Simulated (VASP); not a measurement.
# CaBr2: NMR shieldings, part 3 of 3

Aim: NMR shielding tensors and field gradients of CaBr2. The cell is of the rutile type, one of the forms listed for this formula, which need not be the common one. The start is a computed cell from the Materials Project.

VASP 6.6.1, plane waves and PAW; the level of theory is named at each step.

So far. Step 2 (Ground state): The cell has a gap of 4.16 eV on this mesh and a pressure of -2.4 GPa, which holds the misfit of the given cell and coordinates with this functional, and any error of cutoff, mesh and data sets. Spin-orbit coupling is left out, which can shift or reorder these edges. Forces of up to 0.073 eV/Å remain in these settings, with PBE data sets under LDA.

**3. Shielding tensors (continued)**

Level of this step: chemical shifts by linear response (GIPAW), LDA; plane waves and PAW (Br, Ca_sv) (VASP).

From OUTCAR (step 3):

```text
 Found     24 irreducible k-points:

   k-points           NKPTS =     24   k-points in BZ     NKDIM =     24   number of bands    NBANDS=     30

   dimension x,y,z NGX =    48 NGY =   48 NGZ =   28
   dimension x,y,z NGXF=    96 NGYF=   96 NGZF=   56

   ENCUT  =  380.0 eV  27.93 Ry    5.28 a.u.  10.82 10.82  6.96*2*pi/ulx,y,z

   NELECT =      48.0000    total number of electrons

  Total       -2.8700978     -2.8700978     -3.3162260      0.0000000      0.0000000      0.0000000
  in kB      -22.6512072    -22.6512072    -26.1721127      0.0000000      0.0000000      0.0000000
  external PRESSURE =     -23.8248423 kB  Pullay stress =       0.0000000 kB

  energy-cutoff  :      380.00
  volume of cell :      203.01
      direct lattice vectors                 reciprocal lattice vectors
     6.808124740  0.000000000  0.000000000     0.146883325  0.000000000  0.000000000
     0.000000000  6.808124740  0.000000000     0.000000000  0.146883325  0.000000000
     0.000000000  0.000000000  4.379866930     0.000000000  0.000000000  0.228317439

 POSITION                                       TOTAL-FORCE (eV/Angst)
 -----------------------------------------------------------------------------------
      1.34610      5.46203      2.18993        -0.052741      0.052741      0.000000
      2.05797      2.05797      0.00000         0.052741      0.052741      0.000000
      4.75016      4.75016      0.00000        -0.052741     -0.052741     -0.000000
      5.46203      1.34610      2.18993         0.052741     -0.052741      0.000000
      3.40406      3.40406      2.18993         0.000000      0.000000      0.000000
      0.00000      0.00000      0.00000         0.000000      0.000000      0.000000
 -----------------------------------------------------------------------------------
    total drift:                                0.000000     -0.000000      0.000000

 Electric field gradients after diagonalization (V/A^2)
 (convention: |V_zz| > |V_xx| > |V_yy|)
----------------------------------------------------------------------
 ion       V_xx      V_yy      V_zz     asymmetry (V_yy - V_xx)/ V_zz
----------------------------------------------------------------------
   1      87.991    30.218  -118.209       0.489
   2      87.991    30.218  -118.209       0.489
   3      87.991    30.218  -118.209       0.489
   4      87.991    30.218  -118.209       0.489
   5       3.649     2.638    -6.287       0.161
   6       3.649     2.638    -6.287       0.161
----------------------------------------------------------------------

  ORBITAL MAGNETIC SUSCEPTIBILITY, excluding core contribution
 -------------------------------------------------------------
  Approximate magnetic susceptibility, pGv (10^-6 cm^3/mole)
     1       -116.242203          0.000000          0.000000
     2         -0.000000       -116.242203          0.000000
     3          0.000000          0.000000       -117.585002
 -------------------------------------------------------------
  Approximate magnetic susceptibility, vGv (10^-6 cm^3/mole)
     1       -106.973623          0.000000          0.000000
     2          0.000000       -106.973623          0.000000
     3          0.000000          0.000000       -109.173003

  CSA tensor (J. Mason, Solid State Nucl. Magn. Reson. 2, 285 (1993))
  for chemical shielding  (including the isotropic core contribution)

  BDIR labels direction of applied magnetic field (i.e. B0)
  For BDIR==1, B0 along x-axis, etc.
  Induced field listed along cartesian directions for each BDIR
 ------------------------------------------------------------------------------------------
                 EXCLUDING G=0 CONTRIBUTION              INCLUDING G=0 CONTRIBUTION
 ------------------------------------------------------------------------------------------
  ion  BDIR            X           Y           Z                X           Y           Z
          (   iso_shield        span        skew ) (   iso_shield        span        skew )
 ------------------------------------------------------------------------------------------
    1     1    2136.6938   -217.5864      0.0000        2146.4221   -217.5864      0.0000
          2    -217.5864   2136.6938      0.0000        -217.5864   2146.4221      0.0000
          3       0.0000     -0.0000   2122.6033           0.0000     -0.0000   2132.4235
          (    2131.9970    435.1728      0.0648 ) (    2141.7559    435.1728      0.0643 )

    2     1    2136.6938    217.5864      0.0000        2146.4221    217.5864      0.0000
          2     217.5864   2136.6938     -0.0000         217.5864   2146.4221     -0.0000
          3       0.0000      0.0000   2122.6033           0.0000      0.0000   2132.4235
          (    2131.9970    435.1728      0.0648 ) (    2141.7559    435.1728      0.0643 )

    3     1    2136.6938    217.5864      0.0000        2146.4221    217.5864      0.0000
          2     217.5864   2136.6938      0.0000         217.5864   2146.4221      0.0000
          3       0.0000      0.0000   2122.6033           0.0000      0.0000   2132.4235
          (    2131.9970    435.1728      0.0648 ) (    2141.7559    435.1728      0.0643 )

    4     1    2136.6938   -217.5864     -0.0000        2146.4221   -217.5864     -0.0000
          2    -217.5864   2136.6938      0.0000        -217.5864   2146.4221      0.0000
          3       0.0000     -0.0000   2122.6033           0.0000     -0.0000   2132.4235
          (    2131.9970    435.1728      0.0648 ) (    2141.7559    435.1728      0.0643 )

    5     1     950.0577    -15.9526      0.0000         959.7860    -15.9526      0.0000
          2     -15.9526    950.0577      0.0000         -15.9526    959.7860      0.0000
          3       0.0000      0.0000    969.4071           0.0000      0.0000    979.2274
          (     956.5075     35.3020     -0.8076 ) (     966.2664     35.3940     -0.8029 )

    6     1     950.0577     15.9526      0.0000         959.7860     15.9526      0.0000
          2      15.9526    950.0577      0.0000          15.9526    959.7860      0.0000
          3       0.0000      0.0000    969.4071           0.0000      0.0000    979.2274
          (     956.5075     35.3020     -0.8076 ) (     966.2664     35.3940     -0.8029 )
 ------------------------------------------------------------------------------------------

[... 4 parts as in an earlier step ...]

[... 2 further parts left out ...]
```

The atoms bear forces, and field gradients depend strongly on their positions.

Numbers from this step:

| Property | Result |
| --- | --- |
| free energy (TOTEN) | -25.09 eV |
| Fermi energy | -0.5157 eV |
| pressure | -2.382 GPa |

Valence and core; the G = 0 term is that of a spherical sample. NMR shielding, by row:

```tsv
atom	isotropic shielding (ppm)	span (ppm)	skew	isotropic shielding without the G = 0 term (ppm)
Br1	2142	435.2	0.0643	2132
Br2	2142	435.2	0.0643	2132
Br3	2142	435.2	0.0643	2132
Br4	2142	435.2	0.0643	2132
Ca5	966.3	35.39	-0.8029	956.5
Ca6	966.3	35.39	-0.8029	956.5
```

Ordered as |Vzz| ≥ |Vxx| ≥ |Vyy|, the program's way. Electric field gradients, by row:

```tsv
atom	Vxx (V/Å²)	Vyy (V/Å²)	Vzz (V/Å²)	asymmetry
Br1	87.99	30.22	-118.2	0.489
Br2	87.99	30.22	-118.2	0.489
Br3	87.99	30.22	-118.2	0.489
Br4	87.99	30.22	-118.2	0.489
Ca5	3.649	2.638	-6.287	0.161
Ca6	3.649	2.638	-6.287	0.161
```

**4. Summary of results**

```yaml
br_isotropic_shielding: 2141.8 ppm
ca_isotropic_shielding: 966.3 ppm
```

At LDA the isotropic shieldings are Br 2141.8 ppm; Ca 966.3 ppm. The widest tensor is that of Br1, with a span (largest less smallest principal value) of 435 ppm. The largest field gradient is Vzz = -118 V/Å² at Br1. Shifts were not obtained, since a shift is the shielding of a reference compound, computed alike, less these values. The G = 0 term is the part set by the sample's shape, taken here for a sphere. Spin-orbit effects on the shifts of and near heavy atoms are left out. Semilocal functionals put the empty Ca 3d states too low, a known bias of shieldings near Ca. No finer mesh was run, so convergence in it isn't shown. VASP's guide advises NLSPLINE for shieldings, which this input doesn't set; the effect wasn't tested. The cell is of the rutile type, one of the forms listed for this formula, which need not be the common one. The atoms weren't relaxed and carry forces of up to 0.075 eV/Å at LDA in the first shielding run, so the numbers belong to the given coordinates, and a relaxation would change them.

What the underlying runs cost (VASP, LDA, CaBr2, 6 atoms), all on 4 MPI ranks of AMD EPYC 7R43 (Zen 3), shared host:

| run | k-mesh | cutoff | wall time |
| --- | --- | --- | --- |
| SCF | 3×3×4 | 400 eV | 23 s |
| NMR shieldings and field gradients | 4×4×6 | 380 eV | 15 min |

[Lines on the potential files, build, host, timing and source positions are cut from VASP's logs without a mark.]

[Logs are printed without paths, hosts, clocks, repeated set-up lines and the standing remarks that a program may print on its own settings, such as how far it seeks lower states.]

[Hosts, paths, dates, database ids (printed as entryN), source tags and the programs' standing remarks are cut or masked in the printed files.]
